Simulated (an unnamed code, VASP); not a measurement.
**Cross-check of MnGaGe between VASP and the unnamed code**

Aim: how closely do two programs agree when they are given the same cell, functional and k mesh? Of the first pair: The two relaxations start from unlike cells of this crystal (the structure described is the unnamed code's start), so only their ends are compared.

Method: plane waves, with VASP 6.6.1 beside it; PBEsol, PBE and LDA, in the unnamed code.

## (1) The structure

It takes space group P4/nmm (No. 129, tetragonal). Conventional cell: a = 3.946 Å, b = 3.946 Å, c = 5.911 Å, α = 90.00°, β = 90.00°, γ = 90.00°. Nearest to Mn lie 4 Ge at 2.58 Å and 4 Ga at 2.64 Å and 4 Mn at 2.79 Å. Ga has 5 Ge at 2.50 to 2.79 Å and 4 Mn at 2.64 Å nearest. Nearest to Ge lie 5 Ga at 2.50 to 2.79 Å and 4 Mn at 2.58 Å. Farther neighbours are not listed.

## (2) the unnamed code: relaxation of cell and atoms, PBEsol

The unnamed code runs on its default PAW (the set named soft_2) files.

The relaxed volume is the usual yardstick between codes: in a stiff, nearly cubic crystal its relative difference is about their pressure difference at one cell divided by the bulk modulus.

input.yaml reads:

```yaml
crystal:
  lattice:
    - [3.945957, 0.0, 0.0]
    - [0.0, 3.945957, 0.0]
    - [0.0, 0.0, 5.910882]
  atoms:
    - { symbol: Mn, position: [0.0, 0.0, 0.0], spin: 4.0 }
    - { symbol: Mn, position: [0.5, 0.5, 0.0], spin: 4.0 }
    - { symbol: Ga, position: [0.0, 0.5, 0.703773] }
    - { symbol: Ga, position: [0.5, 0.0, 0.296227] }
    - { symbol: Ge, position: [0.0, 0.5, 0.280947] }
    - { symbol: Ge, position: [0.5, 0.0, 0.719053] }
kpoints:
  mp_grid: { grid: [8, 8, 6] }
hamiltonian:
  xc: pbesol
scf:
  occupations: { method: gaussian, width: 0.1 }
output:
  forces: true
  stress: true
  eigenvalues: true
  populations: true
  write_density: true
  write_potential: true
  elf: true
  volumetric_format: npy
magnetization:
  spin_polarized: true
relax:
  adjacent_minimum: "off"
  f_tol: 0.005
  max_steps: 60
  cell: { stress_tol: 0.03 }
```

Run with:

```sh
dft run input.yaml --threads 4 --pin off --max-ram 16384MiB --backend cpu --events-out ev --progress --plain --runs-dir out
```

Numbers of over 12 decimals in the logs are rounded to 6 here.

Output:

```text
Engine: dft, aarch64-unknown-linux-gnu
Pseudopotentials: kind: paw
Pseudopotential: Mn, paw, valence charge 15, recommended cutoff 420 eV (normal), Mn.paw
Pseudopotential: Ga, paw, valence charge 13, recommended cutoff 420 eV (normal), Ga.paw
Pseudopotential: Ge, paw, valence charge 14, recommended cutoff 420 eV (normal), Ge.paw
Functional definition: PBEsol
  exchange = pbesol_x
  correlation = pbesol_c
Crystal: 6 atoms, lattice volume = 92.036 Å³
Basis set: ecut = 420 eV, 1803 PW (Γ), exchange–correlation on 54×54×80 points (8 copies of the dense FFT grid, shifted against one another)
Bands: 56, of which v1, the nominal top of the filled ones, is band 42 counted from 1 (41 counted from 0)
Symmetry: 16 space group operations
Space group: P4/nmm (ITA 129), of the structure as read, at distance tolerance 4.5e-5 Å
Magnetic group: BNS 129.411 (UNI 1071), of the structure as read, at distance tolerance 4.5e-5 Å
k-points: 60 of 384
Non-local potential: Mn, projectors of the file, l = 0: 3, l = 1: 2, l = 2: 3, l = 3: 1
Non-local potential: Ga, projectors of the file, l = 0: 2, l = 1: 2, l = 2: 3, l = 3: 1
Non-local potential: Ge, projectors of the file, l = 0: 2, l = 1: 2, l = 2: 3, l = 3: 1
PAW form: soft (Blöchl's): semilocal exchange-correlation on the pseudo side does not see the compensation charge
PAW frozen core: Mn, regenerated for the run's functional, and the local potential with it (the file was generated under x = pbe(κ = 0.804, μ = 0.219515), c = pbe(β = 0.066725))
PAW frozen core: Ga, regenerated for the run's functional, and the local potential with it (the file was generated under x = pbe(κ = 0.804, μ = 0.219515), c = pbe(β = 0.066725))
PAW frozen core: Ge, regenerated for the run's functional, and the local potential with it (the file was generated under x = pbe(κ = 0.804, μ = 0.219515), c = pbe(β = 0.066725))
PAW one-centre angular grid: Mn, 590 points (default); XC on 64 Gauss nodes
PAW one-centre angular grid: Ga, 590 points (default); XC on 64 Gauss nodes
PAW one-centre angular grid: Ge, 590 points (default); XC on 64 Gauss nodes
Initial density: superposition of atomic densities (chi_scale 0.1, normalization cell)
Starting moments: Σ|m| = 8 μB on 2 of 6 sites
Initial wavefunctions: pseudopotential atomic-orbital guess
Functional: x = pbesol(κ = 0.804, μ = 0.123457), c = pbesol(β = 0.046)
iter 1 solved again at ethr=2.24e-3 eV; its pass at ethr=3.10e-3 eV (dr2=1.88e0 eV) is discarded
SCF iter   1: F=—  HF=-23729.527440 eV  |F-HF|=—  |Δ(HF+E_count)|=         —  Δρ=3.49e-2 (↑3.49e-2 ↓2.64e-2)  dr2=1.90e0  dr2_m=5.08e-1  M=6.314 μB ∫|m|=7.090 μB  β_m=0.30  ethr=2.24e-3  ⟨swp⟩=1.4  Hψ=29852  notcnv=0
Mixer restart at iter 1: flushing history
preconditioner: auto → Kerker (q_TF=auto, 2.687 Å⁻¹)  [metal: Δε(μ)=0.009 eV  Ē_g=17.154 eV  σ=0.100 eV  W_gap=0.05  n_scr=36 (ndim 8)  ℏωp=31.9 eV  f_vac=0.000  D(μ)=2.42/eV (n_scr^D=16)]
spin=Collinear: Kerker preconditioning applied to the charge; magnetization (m = ρ↑ − ρ↓) channel mixes plain (no charge-response kernel on spin).
SCF iter   2: F=—  HF=-23729.838467 eV  |F-HF|=—  |Δ(HF+E_count)|=   3.11e-1  Δρ=2.66e-2 (↑2.05e-2 ↓2.66e-2)  dr2=1.73e0  dr2_m=3.10e-1  M=6.144 μB ∫|m|=6.969 μB  β_m=0.61  ethr=2.24e-3  ⟨swp⟩=2.0  Hψ=8334  notcnv=0
SCF iter   3: F=—  HF=-23731.010004 eV  |F-HF|=—  |Δ(HF+E_count)|=    1.17e0  Δρ=2.61e-2 (↑1.22e-2 ↓2.61e-2)  dr2=1.76e0  dr2_m=2.30e-1  M=5.696 μB ∫|m|=6.636 μB  β_m=0.24  ethr=2.07e-3  ⟨swp⟩=2.2  Hψ=8392  notcnv=0
SCF iter   4: F=—  HF=-23731.427329 eV  |F-HF|=—  |Δ(HF+E_count)|=   4.17e-1  Δρ=1.81e-2 (↑1.81e-2 ↓1.80e-2)  dr2=7.53e-1  dr2_m=2.31e-1  M=5.294 μB ∫|m|=6.277 μB  β_m=0.55  ethr=2.07e-3  ⟨swp⟩=2.1  Hψ=8744  notcnv=0  defer=625
SCF iter   5: F=—  HF=-23731.650394 eV  |F-HF|=—  |Δ(HF+E_count)|=   2.23e-1  Δρ=1.22e-2 (↑1.22e-2 ↓5.29e-3)  dr2=1.09e-1  dr2_m=5.11e-2  M=4.693 μB ∫|m|=5.552 μB  β_m=0.72  ethr=8.96e-4  ⟨swp⟩=2.5  Hψ=9271  notcnv=0  defer=721
SCF iter   6: F=—  HF=-23731.644198 eV  |F-HF|=—  |Δ(HF+E_count)|=         —  Δρ=1.51e-2 (↑1.51e-2 ↓2.92e-3)  dr2=1.87e-1  dr2_m=5.87e-2  M=4.206 μB ∫|m|=4.877 μB  β_m=0.72  ethr=1.30e-4  ⟨swp⟩=2.1  Hψ=11465  notcnv=0  defer=717
Mixer restart at iter 6: flushing history
SCF iter   7: F=—  HF=-23731.692611 eV  |F-HF|=—  |Δ(HF+E_count)|=   4.84e-2  Δρ=5.22e-3 (↑5.22e-3 ↓2.35e-3)  dr2=2.22e-2  dr2_m=3.01e-3  M=4.333 μB ∫|m|=4.990 μB  β_m=0.64  ethr=1.30e-4  ⟨swp⟩=2.2  Hψ=12670  notcnv=0  defer=717
[...]
preconditioner: auto → Kerker (q_TF=auto, 2.542 Å⁻¹)  [metal: Δε(μ)=0.015 eV  Ē_g=17.759 eV  σ=0.100 eV  W_gap=0.08  n_scr=28 (ndim 8)  ℏωp=32.9 eV  f_vac=0.002  D(μ)=3.66/eV (n_scr^D=36)]
spin=Collinear: Kerker preconditioning applied to the charge; magnetization (m = ρ↑ − ρ↓) channel mixes plain (no charge-response kernel on spin).
SCF iter   2: F=—  HF=-23731.809851 eV  |F-HF|=—  |Δ(HF+E_count)|=   1.07e-6  Δρ=3.54e-5 (↑3.46e-5 ↓3.54e-5)  dr2=1.97e-6  dr2_m=2.88e-8  M=3.350 μB ∫|m|=3.835 μB  β_m=0.50  ethr=1.81e-9  ⟨swp⟩=2.0  Hψ=10652  notcnv=0
SCF iter   3: F=—  HF=-23731.809851 eV  |F-HF|=—  |Δ(HF+E_count)|=   4.76e-7  Δρ=1.38e-5 (↑1.27e-5 ↓1.38e-5)  dr2=2.65e-7  dr2_m=8.29e-9  M=3.350 μB ∫|m|=3.835 μB  β_m=0.59  ethr=1.81e-9  ⟨swp⟩=2.0  Hψ=9473  notcnv=0
SCF iter   4: F=—  HF=-23731.809850 eV  |F-HF|=—  |Δ(HF+E_count)|=   1.01e-7  Δρ=3.86e-6 (↑2.50e-6 ↓3.86e-6)  dr2=3.63e-8  dr2_m=8.49e-10  M=3.350 μB ∫|m|=3.835 μB  β_m=0.68  ethr=3.15e-10  ⟨swp⟩=2.1  Hψ=8554  notcnv=0
SCF iter   5: F=—  HF=-23731.809851 eV  |F-HF|=—  |Δ(HF+E_count)|=   4.13e-8  Δρ=2.93e-6 (↑1.37e-6 ↓2.93e-6)  dr2=1.97e-8  dr2_m=1.66e-9  M=3.350 μB ∫|m|=3.835 μB  β_m=0.84  ethr=4.32e-11  ⟨swp⟩=2.0  Hψ=10806  notcnv=0
SCF iter   6: F=—  HF=-23731.809851 eV  |F-HF|=—  |Δ(HF+E_count)|=   1.88e-8  Δρ=1.66e-6 (↑8.18e-7 ↓1.66e-6)  dr2=1.21e-8  dr2_m=6.46e-10  M=3.350 μB ∫|m|=3.835 μB  β_m=0.92  ethr=2.34e-11  ⟨swp⟩=2.0  Hψ=10811  notcnv=0
SCF iter   7: F=—  HF=-23731.809851 eV  |F-HF|=—  |Δ(HF+E_count)|=   2.67e-9  Δρ=1.25e-6 (↑1.25e-6 ↓1.08e-6)  dr2=3.11e-9  dr2_m=9.88e-12  M=3.350 μB ∫|m|=3.835 μB  β_m=0.79  ethr=1.44e-11  ⟨swp⟩=2.0  Hψ=11591  notcnv=0
SCF iter   8: F=—  HF=-23731.809851 eV  |F-HF|=—  |Δ(HF+E_count)|=   1.11e-9  Δρ=6.41e-7 (↑6.41e-7 ↓2.69e-7)  dr2=2.78e-10  dr2_m=1.38e-10  M=3.350 μB ∫|m|=3.835 μB  β_m=0.75  ethr=3.70e-12  ⟨swp⟩=2.0  Hψ=11824  notcnv=0
SCF iter   9: F=—  HF=-23731.809851 eV  |F-HF|=—  |Δ(HF+E_count)|=  1.42e-10  Δρ=1.39e-7 (↑1.39e-7 ↓1.30e-7)  dr2=3.48e-11  dr2_m=1.10e-11  M=3.350 μB ∫|m|=3.835 μB  β_m=0.88  ethr=1.00e-12  ⟨swp⟩=1.1  Hψ=6730  notcnv=0
SCF iter  10: F=—  HF=-23731.809851 eV  |F-HF|=—  |Δ(HF+E_count)|=  9.82e-11  Δρ=4.32e-8 (↑2.64e-8 ↓4.32e-8)  dr2=3.99e-12  dr2_m=9.73e-14  M=3.350 μB ∫|m|=3.835 μB  β_m=0.94  ethr=1.00e-12  ⟨swp⟩=1.1  Hψ=6728  notcnv=0
SCF iter  11: F=-23731.809851 eV  HF=-23731.809851 eV  |F-HF|=7.28e-12  |Δ(HF+E_count)|=  7.28e-12  Δρ=4.03e-8 (↑3.05e-8 ↓4.03e-8)  dr2=6.17e-12  dr2_m=2.28e-14  M=3.350 μB ∫|m|=3.835 μB  ethr=1.00e-12  ⟨swp⟩=4.0  Hψ=24785  notcnv=0
SCF 6 converged in 11 iterations: F = -23731.809851 eV  dr2 = 6.17e-12
relax step   6: F+E_penalty+E_count = -23731.80985053 eV  Δ(F+E_penalty+E_count) = +1.513e-3 eV  max|allowed force component| = 2.568e-3 eV/Å  Δτ_max = 0.0000 Å  P = -0.001 GPa  Ω = 86.474 Å³  stress off target by 2.09e-3 GPa  SCF on the basis re-selected at this cell (its energy is not comparable with the rows above)  (11 SCF iters)
basis re-selected at this cell: Δ(F+E_penalty+E_count) = +1.513e-3 eV, ΔP = +0.003 GPa vs the last step (what re-selecting the basis moved, of the pressure what is left beyond the Pulay correction that the steps carried, after the strain that the cell walked since its last selection, with what the two solves' SCF thresholds leave and, on support functions, any second-order correction that the steps lacked; it is no m [...]
SCF converged after 11 iterations
Magnetization: 3.3503 μB (43.6752 up, 40.3248 down)
Absolute magnetization: 3.8326 μB (∫|ρ↑−ρ↓|, with the PAW one-centre terms)
Spin contamination: 0.1055 ħ² per cell (⟨S²⟩ above its minimum at these occupations)
Per-site moments (μB) at R_I (Å): [(1.700022, 1.033419), (1.700022, 1.033419), (-0.020205, 1.022107), (-0.020205, 1.022107), (-0.046730, 1.022107), (-0.046730, 1.022107)]
Free energy (F): -23731.809851 eV
Harris-Foulkes:  -23731.809851 eV  (|F-HF|=7.28e-12)
Internal energy: -23731.791549 eV  (E = F + TS)
E sigma→0 (E₀):  -23731.800700 eV
Entropy (-TS):   -0.018301 eV (-3.050 meV/atom)
Fermi energy:    14.443863 eV
--- Per-component energies (eV) ---
  E_band       = -583.667988
  E_kinetic    = 1079.405650
  E_local      = -11638.036611  (includes V_loc(G=0)·N_el)
  E_nonlocal   = 2177.325083
  E_hartree    = 5194.067712
  E_xc         = -519.650648
  E_vxc        = -545.048560  (∫ρ·V_xc dr)
  E_paw        = -10398.226596  (= ΣΔE_a)
  E_vpaw       = -2045.449066  (= ΣTr[D̂ρ^β])
  E_aug_tail   = 0.000297  (compensation charges beyond the density's cutoff)
  E_ewald      = -9630.577565
  E_core_change = 3.901129  (= ΣΔE_core)
  E_smearing   = -0.018301  (= −TS)
  E_closure    = -0.000000  (closes the sum)
  Σ components = -23731.809851   (vs F -23731.809851, Δ=0.00e0)
--- Forces (eV/Å), atoms counted from 1 ---
  atom   1  Mn     0.00000000     0.00000000     0.00000000
  atom   2  Mn     0.00000000     0.00000000    -0.00000000
  atom   3  Ga     0.00000000     0.00000000    -0.00256784
  atom   4  Ga     0.00000000     0.00000000     0.00256784
  atom   5  Ge     0.00000000     0.00000000    -0.00057523
  atom   6  Ge     0.00000000     0.00000000     0.00057523
  max |Σ_I F_I| component: 1.08e-19 eV/Å
--- Stress (GPa, compression-positive) ---
       -0.000619       0.000000       0.000000
        0.000000      -0.000619       0.000000
        0.000000       0.000000      -0.002088
  P = ⅓ Tr σ = -0.0011 GPa (-0.011 kbar)
--- Band table (eV; the first three rows and the last of 120) ---
  k-point 0 ↑: bands = [... 38 lower, 12.8033, 12.9932, 13.1079, 13.1079, 13.6711, 14.1996, 14.8970, 17.3764, ... 10 higher]
  k-point 1 ↑: bands = [... 38 lower, 12.7465, 13.0231, 13.1125, 13.1125, 13.6711, 14.7930, 14.8970, 16.7064, ... 10 higher]
  k-point 2 ↑: bands = [... 38 lower, 12.5060, 13.0859, 13.1541, 13.1541, 13.6710, 14.8970, 15.7312, 15.7312, ... 10 higher]
  k-point 59 ↓: bands = [... 38 lower, 13.1249, 13.1249, 14.6160, 14.6160, 15.2286, 15.2286, 16.4337, 16.4337, ... 10 higher]
--- Relaxed structure (5 steps of the walk, 5 accepted, 1 SCFs on fresh bases) ---
  F+E_penalty+E_count = -23731.80985053 eV   max|allowed force component| = 2.568e-3 eV/Å   (the final SCF, on the basis selected at the relaxed cell)
  cell:  # Å, volume = 86.4739 Å³
    - [3.879997, 0, 0.0]
    - [0, 3.879997, 0.0]
    - [0.0, 0.0, 5.744103]
  atoms:
    - { symbol: Mn, position: [0, 0, 0] }
    - { symbol: Mn, position: [0.5, 0.5, 0] }
    - { symbol: Ga, position: [0, 0.5, 0.707333] }
    - { symbol: Ga, position: [0.5, 0, 0.292667] }
    - { symbol: Ge, position: [0, 0.5, 0.275962] }
    - { symbol: Ge, position: [0.5, 0, 0.724038] }
--- Löwdin populations: 6 sites ---
  site symbol       q [e]    m [muB]
     0     Mn     14.5108     1.8143
     1     Mn     14.5108     1.8143
     2     Ga     13.2740    -0.0448
     3     Ga     13.2740    -0.0448
     4     Ge     14.0591    -0.0965
     5     Ge     14.0591    -0.0965
  spilling = 0.003715 (of n_electrons = 84.000000)
```

Run time: 95 s. Hardware: 4 threads of Arm Neoverse V1, shared host; peak memory 0.82 GiB.

(Part 1 of 3 ends here.)

[Lines on the potential files, build, host, timing and source positions are cut from VASP's logs without a mark.]

[Logs are printed without paths, hosts, clocks, repeated set-up lines and the standing remarks that a program may print on its own settings, such as how far it seeks lower states.]

[Hosts, paths, dates, database ids (printed as entryN), source tags and the programs' standing remarks are cut or masked in the printed files.]

[VASP runs that did not converge can be left out without a line of their own.]
